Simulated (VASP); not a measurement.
# TaO3 (R3m) in VASP: single point with r2SCAN

Aim: the single point of TaO3 with r2SCAN.

Everything below comes from runs of VASP 6.6.1. Logs are shortened: lines on timing, memory, paths and dates and some standing lists are left out, and cuts for length are marked.

## (1) The cell of the first run

The structure is trigonal, space group R3m (No. 160). The conventional cell has a = 5.555 Å, b = 5.555 Å, c = 6.803 Å, α = 90.00°, β = 90.00°, γ = 120.00°. Ta (site symmetry 3m) has 6 O at 1.86 to 2.09 Å within 2.5 Å. O (site symmetry m) has 2 Ta at 1.86 to 2.09 Å within 2.5 Å.

## (2) Single point, r2SCAN, collinear spin, ferromagnetic start (atom 1 (Ta) moved -0.200 Å along Cartesian [1 1 1])

POSCAR reads:

```
TaO3
1.0
    3.9276404689      0.0000000000      0.0000000000
    0.0000000000      3.9276404689      0.0000000000
    0.0000000000      0.0000000000      3.9276404689
Ta O
1 3
Direct
    0.4706006559      0.4706006559      0.4706006559
    0.0000000000      0.5000000000      0.5000000000
    0.5000000000      0.5000000000      0.0000000000
    0.5000000000      0.0000000000      0.5000000000
```

INCAR.step1 reads:

```
SYSTEM = TaO3
PREC = Accurate
ENCUT = 520
ISMEAR = 0
SIGMA = 0.15
LREAL = .FALSE.
LASPH = .TRUE.
NELM = 150
ISPIN = 2
MAGMOM = 0 0.38 0.38 0.38
LMAXMIX = 4
NBANDS = 26
GGA = PE
ALGO = Normal
EDIFF = 1E-4
LWAVE = .TRUE.
LCHARG = .FALSE.
KPAR = 4
```

INCAR.step2 reads:

```
SYSTEM = TaO3
PREC = Accurate
ENCUT = 520
EDIFF = 1E-6
ISMEAR = 0
SIGMA = 0.15
LREAL = .FALSE.
LASPH = .TRUE.
NELM = 150
ALGO = Normal
ISIF = 2
LWAVE = .FALSE.
LCHARG = .TRUE.
ISPIN = 2
MAGMOM = 0 0.38 0.38 0.38
LORBIT = 11
LMAXMIX = 4
METAGGA = R2SCAN
LMIXTAU = .TRUE.
LVHAR = .TRUE.
NBANDS = 26
ISTART = 1
KPAR = 4
```

KPOINTS reads:

```
regular mesh
0
G
  12 12 12
  0 0 0
```

Potentials or basis: VASP PAW PBE potentials, release 64 (Ta_pv, O).

Started as:

```bash
> cat potpaw_PBE.64/Ta_pv/POTCAR potpaw_PBE.64/O/POTCAR > POTCAR
> cp INCAR.step1 INCAR
> mpirun -np 4 vasp_std > vasp.out
> cp INCAR.step2 INCAR
> mpirun -np 4 vasp_std > vasp.out
```

OUTCAR:

```text
SYSTEM = TaO3
   PREC = Accurate
   ENCUT = 520
   EDIFF = 1E-6
   ISMEAR = 0
   LREAL = .FALSE.
   LASPH = .TRUE.
   NELM = 150
   ISIF = 2
   ISPIN = 2
   LORBIT = 11
   METAGGA = R2SCAN
   ISTART = 1

 ion  position               nearest neighbor table
   1  0.471  0.471  0.471-   2 1.86   3 1.86   4 1.86   2 2.09   4 2.09   3 2.09
   2  0.000  0.500  0.500-   1 1.86   1 2.09
   3  0.500  0.500  0.000-   1 1.86   1 2.09
   4  0.500  0.000  0.500-   1 1.86   1 2.09

  LATTYP: Found a simple cubic cell.
 ALAT       =     3.9276404689

  Lattice vectors:

 A1 = (   3.9276404689,   0.0000000000,   0.0000000000)
 A2 = (   0.0000000000,   3.9276404689,   0.0000000000)
 A3 = (   0.0000000000,   0.0000000000,   3.9276404689)

Analysis of symmetry for initial positions (statically):
=====================================================================
 Subroutine PRICEL returns:
 Original cell was already a primitive cell.

 Routine SETGRP: Setting up the symmetry group for a
 simple cubic supercell.

 Subroutine GETGRP returns: Found  6 space group operations
 (whereof  6 operations were pure point group operations)
 out of a pool of 48 trial point group operations.

The static configuration has the point symmetry C_3v.

Analysis of symmetry for dynamics (positions and initial velocities):
=====================================================================
 Subroutine PRICEL returns:
 Original cell was already a primitive cell.

 Routine SETGRP: Setting up the symmetry group for a
 simple cubic supercell.

 Subroutine GETGRP returns: Found  6 space group operations
 (whereof  6 operations were pure point group operations)
 out of a pool of 48 trial point group operations.

The dynamic configuration has the point symmetry C_3v.

Analysis of structural, dynamic, and magnetic symmetry:
=====================================================================
 Subroutine PRICEL returns:
 Original cell was already a primitive cell.

 Routine SETGRP: Setting up the symmetry group for a
 simple cubic supercell.

 Subroutine GETGRP returns: Found  6 space group operations
 (whereof  6 operations were pure point group operations)
 out of a pool of 48 trial point group operations.

The overall configuration has the point symmetry C_3v.

 Subroutine INISYM returns: Found  6 space group operations
 (whereof  6 operations are pure point group operations),
 and found     1 'primitive' translations

----------------------------------------------------------------------------------------

                                     Primitive cell

  volume of cell :      60.5892

  direct lattice vectors                    reciprocal lattice vectors
     3.927640469  0.000000000  0.000000000     0.254605789  0.000000000  0.000000000
     0.000000000  3.927640469  0.000000000     0.000000000  0.254605789  0.000000000
     0.000000000  0.000000000  3.927640469     0.000000000  0.000000000  0.254605789

  length of vectors
     3.927640469  3.927640469  3.927640469     0.254605789  0.254605789  0.254605789

  position of ions in fractional coordinates (direct lattice)
     0.470600656  0.470600656  0.470600656
     0.000000000  0.500000000  0.500000000
     0.500000000  0.500000000  0.000000000
     0.500000000  0.000000000  0.500000000

  ion indices of the primitive-cell ions
   primitive index   ion index
                 1           1
                 2           2
                 3           3
                 4           4

----------------------------------------------------------------------------------------

 KPOINTS: regular mesh

Automatic generation of k-mesh.
 Grid dimensions read from file:
 generate k-points for:   12   12   12

 Generating k-lattice:

  Cartesian coordinates                     Fractional coordinates (reciprocal lattice)
     0.021217149  0.000000000  0.000000000     0.083333333  0.000000000  0.000000000
     0.000000000  0.021217149  0.000000000     0.000000000  0.083333333  0.000000000
     0.000000000  0.000000000  0.021217149     0.000000000  0.000000000  0.083333333

  Length of vectors
     0.021217149  0.021217149  0.021217149

  Shift w.r.t. Gamma in fractional coordinates (k-lattice)
     0.000000000  0.000000000  0.000000000

 Subroutine IBZKPT returns following result:
 ===========================================

 Found    189 irreducible k-points:

 Following reciprocal coordinates:
            Coordinates               Weight
  0.000000  0.000000  0.000000      1.000000
  0.083333  0.000000  0.000000      6.000000
  0.166667  0.000000  0.000000      6.000000
  0.250000  0.000000  0.000000      6.000000
  0.333333  0.000000  0.000000      6.000000
  0.416667  0.000000  0.000000      6.000000
[... 16 lines left out ...]
  0.333333  0.166667  0.000000     12.000000
 -0.166667  0.333333  0.000000     12.000000
 [... further k-points ...]
   k-points           NKPTS =    189   k-points in BZ     NKDIM =    189   number of bands    NBANDS=     26
   number of dos      NEDOS =    301   number of ions     NIONS =      4
   total plane-waves  NPLWV =  27000
   dimension x,y,z NGX =    30 NGY =   30 NGZ =   30
   dimension x,y,z NGXF=    60 NGYF=   60 NGZF=   60
   ions per type =               1   3
   NGX,Y,Z   is equivalent  to a cutoff of  12.70, 12.70, 12.70 a.u.
   NGXF,Y,Z  is equivalent  to a cutoff of  25.40, 25.40, 25.40 a.u.
 SYSTEM =  TaO3
   PREC   = accura    normal or accurate (medium, high low for compatibility)
   ISTART =      1    job   : 0-new  1-cont  2-samecut
   ICHARG =      0    charge: 1-file 2-atom 10-const
   ISPIN  =      2    spin polarized calculation?
   LNONCOLLINEAR =      F non collinear calculations
   LSORBIT =      F    spin-orbit coupling
   LASPH  =      T    aspherical Exc in radial PAW
   ENCUT  =  520.0 eV  38.22 Ry    6.18 a.u.   7.30  7.30  7.30*2*pi/ulx,y,z
   NELM   =    150;   NELMIN=  2; NELMDL=  0     # of ELM steps
   EDIFF  = 0.1E-05   stopping-criterion for ELM
   LREAL  =      F    real-space projection
   EDIFFG = 0.1E-04   stopping-criterion for IOM
   NSW    =      0    number of steps for IOM
   IBRION =     -1    ionic relax: 0-MD 1-quasi-New 2-CG
   NFREE  =      0    steps in history (QN), initial steepest desc. (CG)
   ISIF   =      2    stress and relaxation
   ISYM   =      2    0-nonsym 1-usesym 2-fastsym
   POTIM  = 0.5000    time-step for ionic-motion
   TEBEG  =    0.0;   TEEND  =   0.0 temperature during run
   PSTRESS=    0.0 pullay stress
   NELECT =      29.0000    total number of electrons
   NUPDOWN=      -1.0000    fix difference up-down
   EMIN   =  10.00;   EMAX   =-10.00  energy-range for DOS
   EFERMI =   0.00;   METHOD = LEGACY
   ISMEAR =     0;   SIGMA  =   0.15  broadening in eV -4-tet -1-fermi 0-gaus
   EFERMI_NEDOS =   21; number of points for ismear=-14 and -15
   IALGO  =     38    algorithm
   IMIX   =      4    mixing-type and parameters
     AMIX     =   0.40;   BMIX     =  1.00
     AMIX_MAG =   1.60;   BMIX_MAG =  1.00
  volume/ion in A,a.u.               =      15.15       102.22
  Fermi-wavevector in a.u.,A,eV,Ry     =   1.280587  2.419959 22.312237  1.639903
  Thomas-Fermi vector in A             =   2.413006
   LORBIT       =     11    0 simple, 1 ext, 2 COOP (PROOUT), +10 PAW based schemes
   METAGGA = R2SCAN    functional components
   LHFCALC =     F    Hartree Fock is set to
   AEXX    =    0.0000 exact exchange contribution
   IVDW    =     0    specifies the selected vdW correction
   LEPSILON=     F    determine dielectric tensor
   LRPA    =     F    only Hartree local field effects (RPA)
 spin polarized calculation
 Gauss-broadening in eV      SIGMA  =   0.15
  energy-cutoff  :      520.00
  volume of cell :       60.59
 maximum number of plane-waves:      1654
 NGX is ok and might be reduce to    30
   NGX = 15   NGY = 15   NGZ = 15

 number of electron      29.0000000 magnetization       0.9999684

 Free energy of the ion-electron system (eV)
  ---------------------------------------------------
  ext. energy  EPLUGINS =         0.00000000
  ---------------------------------------------------
  free energy    TOTEN  =       -75.95855198 eV

  energy without entropy =      -75.94317861  energy(sigma->0) =      -75.95086529

 E-fermi :  -1.0968     XC(G=0):  -9.8260

 val. band max:       -1.1036193893   @ k =   0.3333   0.2500   0.2500
 cond. band min:      -1.0945265792   @ k =  -0.2500   0.4167   0.2500
 fundamental gap:      0.0090928101
 Fermi energy:        -1.0968088077

 spin component 1

 k-point     1 :       0.0000    0.0000    0.0000
  band No.  band energies     occupation
      1     -35.6935      1.00000
      2     -35.6935      1.00000
      3     -35.6479      1.00000
      4     -19.9634      1.00000
      5     -19.2785      1.00000
      6     -19.2785      1.00000
[... 18 lines left out ...]
     25      14.3461      0.00000
     26      16.0576      0.00000
[... 644 lines left out ...]
      4     -19.6224      1.00000
      5     -19.1142      1.00000
      6     -18.5987      1.00000
[... 18 lines left out ...]
     25      15.5660      0.00000
     26      15.7908      0.00000

 [... further k-points ...]

 spin component 2

 k-point     1 :       0.0000    0.0000    0.0000
  band No.  band energies     occupation
      1     -35.7921      1.00000
      2     -35.7921      1.00000
      3     -35.7450      1.00000
      4     -19.2708      1.00000
      5     -18.5432      1.00000
      6     -18.5432      1.00000
[... 18 lines left out ...]
     25      14.3672      0.00000
     26      16.2816      0.00000
[... 644 lines left out ...]
      4     -18.9112      1.00000
      5     -18.3744      1.00000
      6     -17.8408      1.00000
[... 18 lines left out ...]
     25      15.6665      0.00000
     26      15.8726      0.00000

 [... further k-points ...]

------------------------ aborting loop because EDIFF is reached ----------------------------------------

  FORCE on cell =-STRESS in cart. coord.  units (eV):
  Direction    XX          YY          ZZ          XY          YZ          ZX
  --------------------------------------------------------------------------------------
  -------------------------------------------------------------------------------------
  Total        1.8130032      1.8130032      1.8130032     -0.2630502     -0.2630502     -0.2630502
  in kB       47.9417609     47.9417609     47.9417609     -6.9559126     -6.9559126     -6.9559126
  external PRESSURE =      47.9417609 kB  Pullay stress =       0.0000000 kB

 VOLUME and BASIS-vectors are now :
 -----------------------------------------------------------------------------
  energy-cutoff  :      520.00
  volume of cell :       60.59
      direct lattice vectors                 reciprocal lattice vectors
     3.927640469  0.000000000  0.000000000     0.254605789  0.000000000  0.000000000
     0.000000000  3.927640469  0.000000000     0.000000000  0.254605789  0.000000000
     0.000000000  0.000000000  3.927640469     0.000000000  0.000000000  0.254605789

 POSITION                                       TOTAL-FORCE (eV/Angst)
 -----------------------------------------------------------------------------------
      1.84835      1.84835      1.84835         1.271311      1.271311      1.271311
      0.00000      1.96382      1.96382        -1.344222      0.036455      0.036455
      1.96382      1.96382      0.00000         0.036455      0.036455     -1.344222
      1.96382      0.00000      1.96382         0.036455     -1.344222      0.036455
 -----------------------------------------------------------------------------------
    total drift:                                0.001446      0.001446      0.001447

  FREE ENERGIE OF THE ION-ELECTRON SYSTEM (eV)
  ---------------------------------------------------
  free  energy   TOTEN  =       -75.9585519750 eV

  energy  without entropy=      -75.9431786071  energy(sigma->0) =      -75.95086529

 total charge

# of ion       s       p       d       tot
------------------------------------------
    1        0.382   6.387   2.161   8.929
    2        1.586   3.466   0.000   5.052
    3        1.586   3.466   0.000   5.052
    4        1.586   3.466   0.000   5.052
--------------------------------------------------
tot          5.140  16.784   2.161  24.084

 magnetization (x)

# of ion       s       p       d       tot
------------------------------------------
    1       -0.006  -0.009  -0.120  -0.135
    2        0.006   0.325   0.000   0.331
    3        0.006   0.325   0.000   0.331
    4        0.006   0.325   0.000   0.331
--------------------------------------------------
tot          0.012   0.966  -0.120   0.858
```

It took 12 min on 4 MPI ranks of Oxide Virtual Turin-like, shared host; peak memory 0.49 GiB.

Results:

```
Free energy                                           : -75.9586 eV
Pressure                                              : 4.8 GPa
Largest force                                         : 2.202 eV/Å
Band gap on the k mesh                                : zero (filled and empty bands overlap)
Net moment                                            : 1.00 μB per cell
Site moments                                          : Ta -0.14; O +0.33 μB
Valence electrons inside the program's atomic spheres : Ta 8.93; O 5.05
```

Forces on the atoms (eV/Å):
```
Ta   1.271  1.271  1.271
O   -1.344  0.036  0.036
O    0.036  0.036 -1.344
O    0.036 -1.344  0.036
```

Caveat: the cell differs from its parent crystal (atom 1 (Ta) moved -0.200 Å along Cartesian [1 1 1]); the cell stands under pressure; the PAW data sets were made with another functional, which shifts forces and pressure a little; spin-orbit coupling is left out, which moves the levels of the heavy elements.
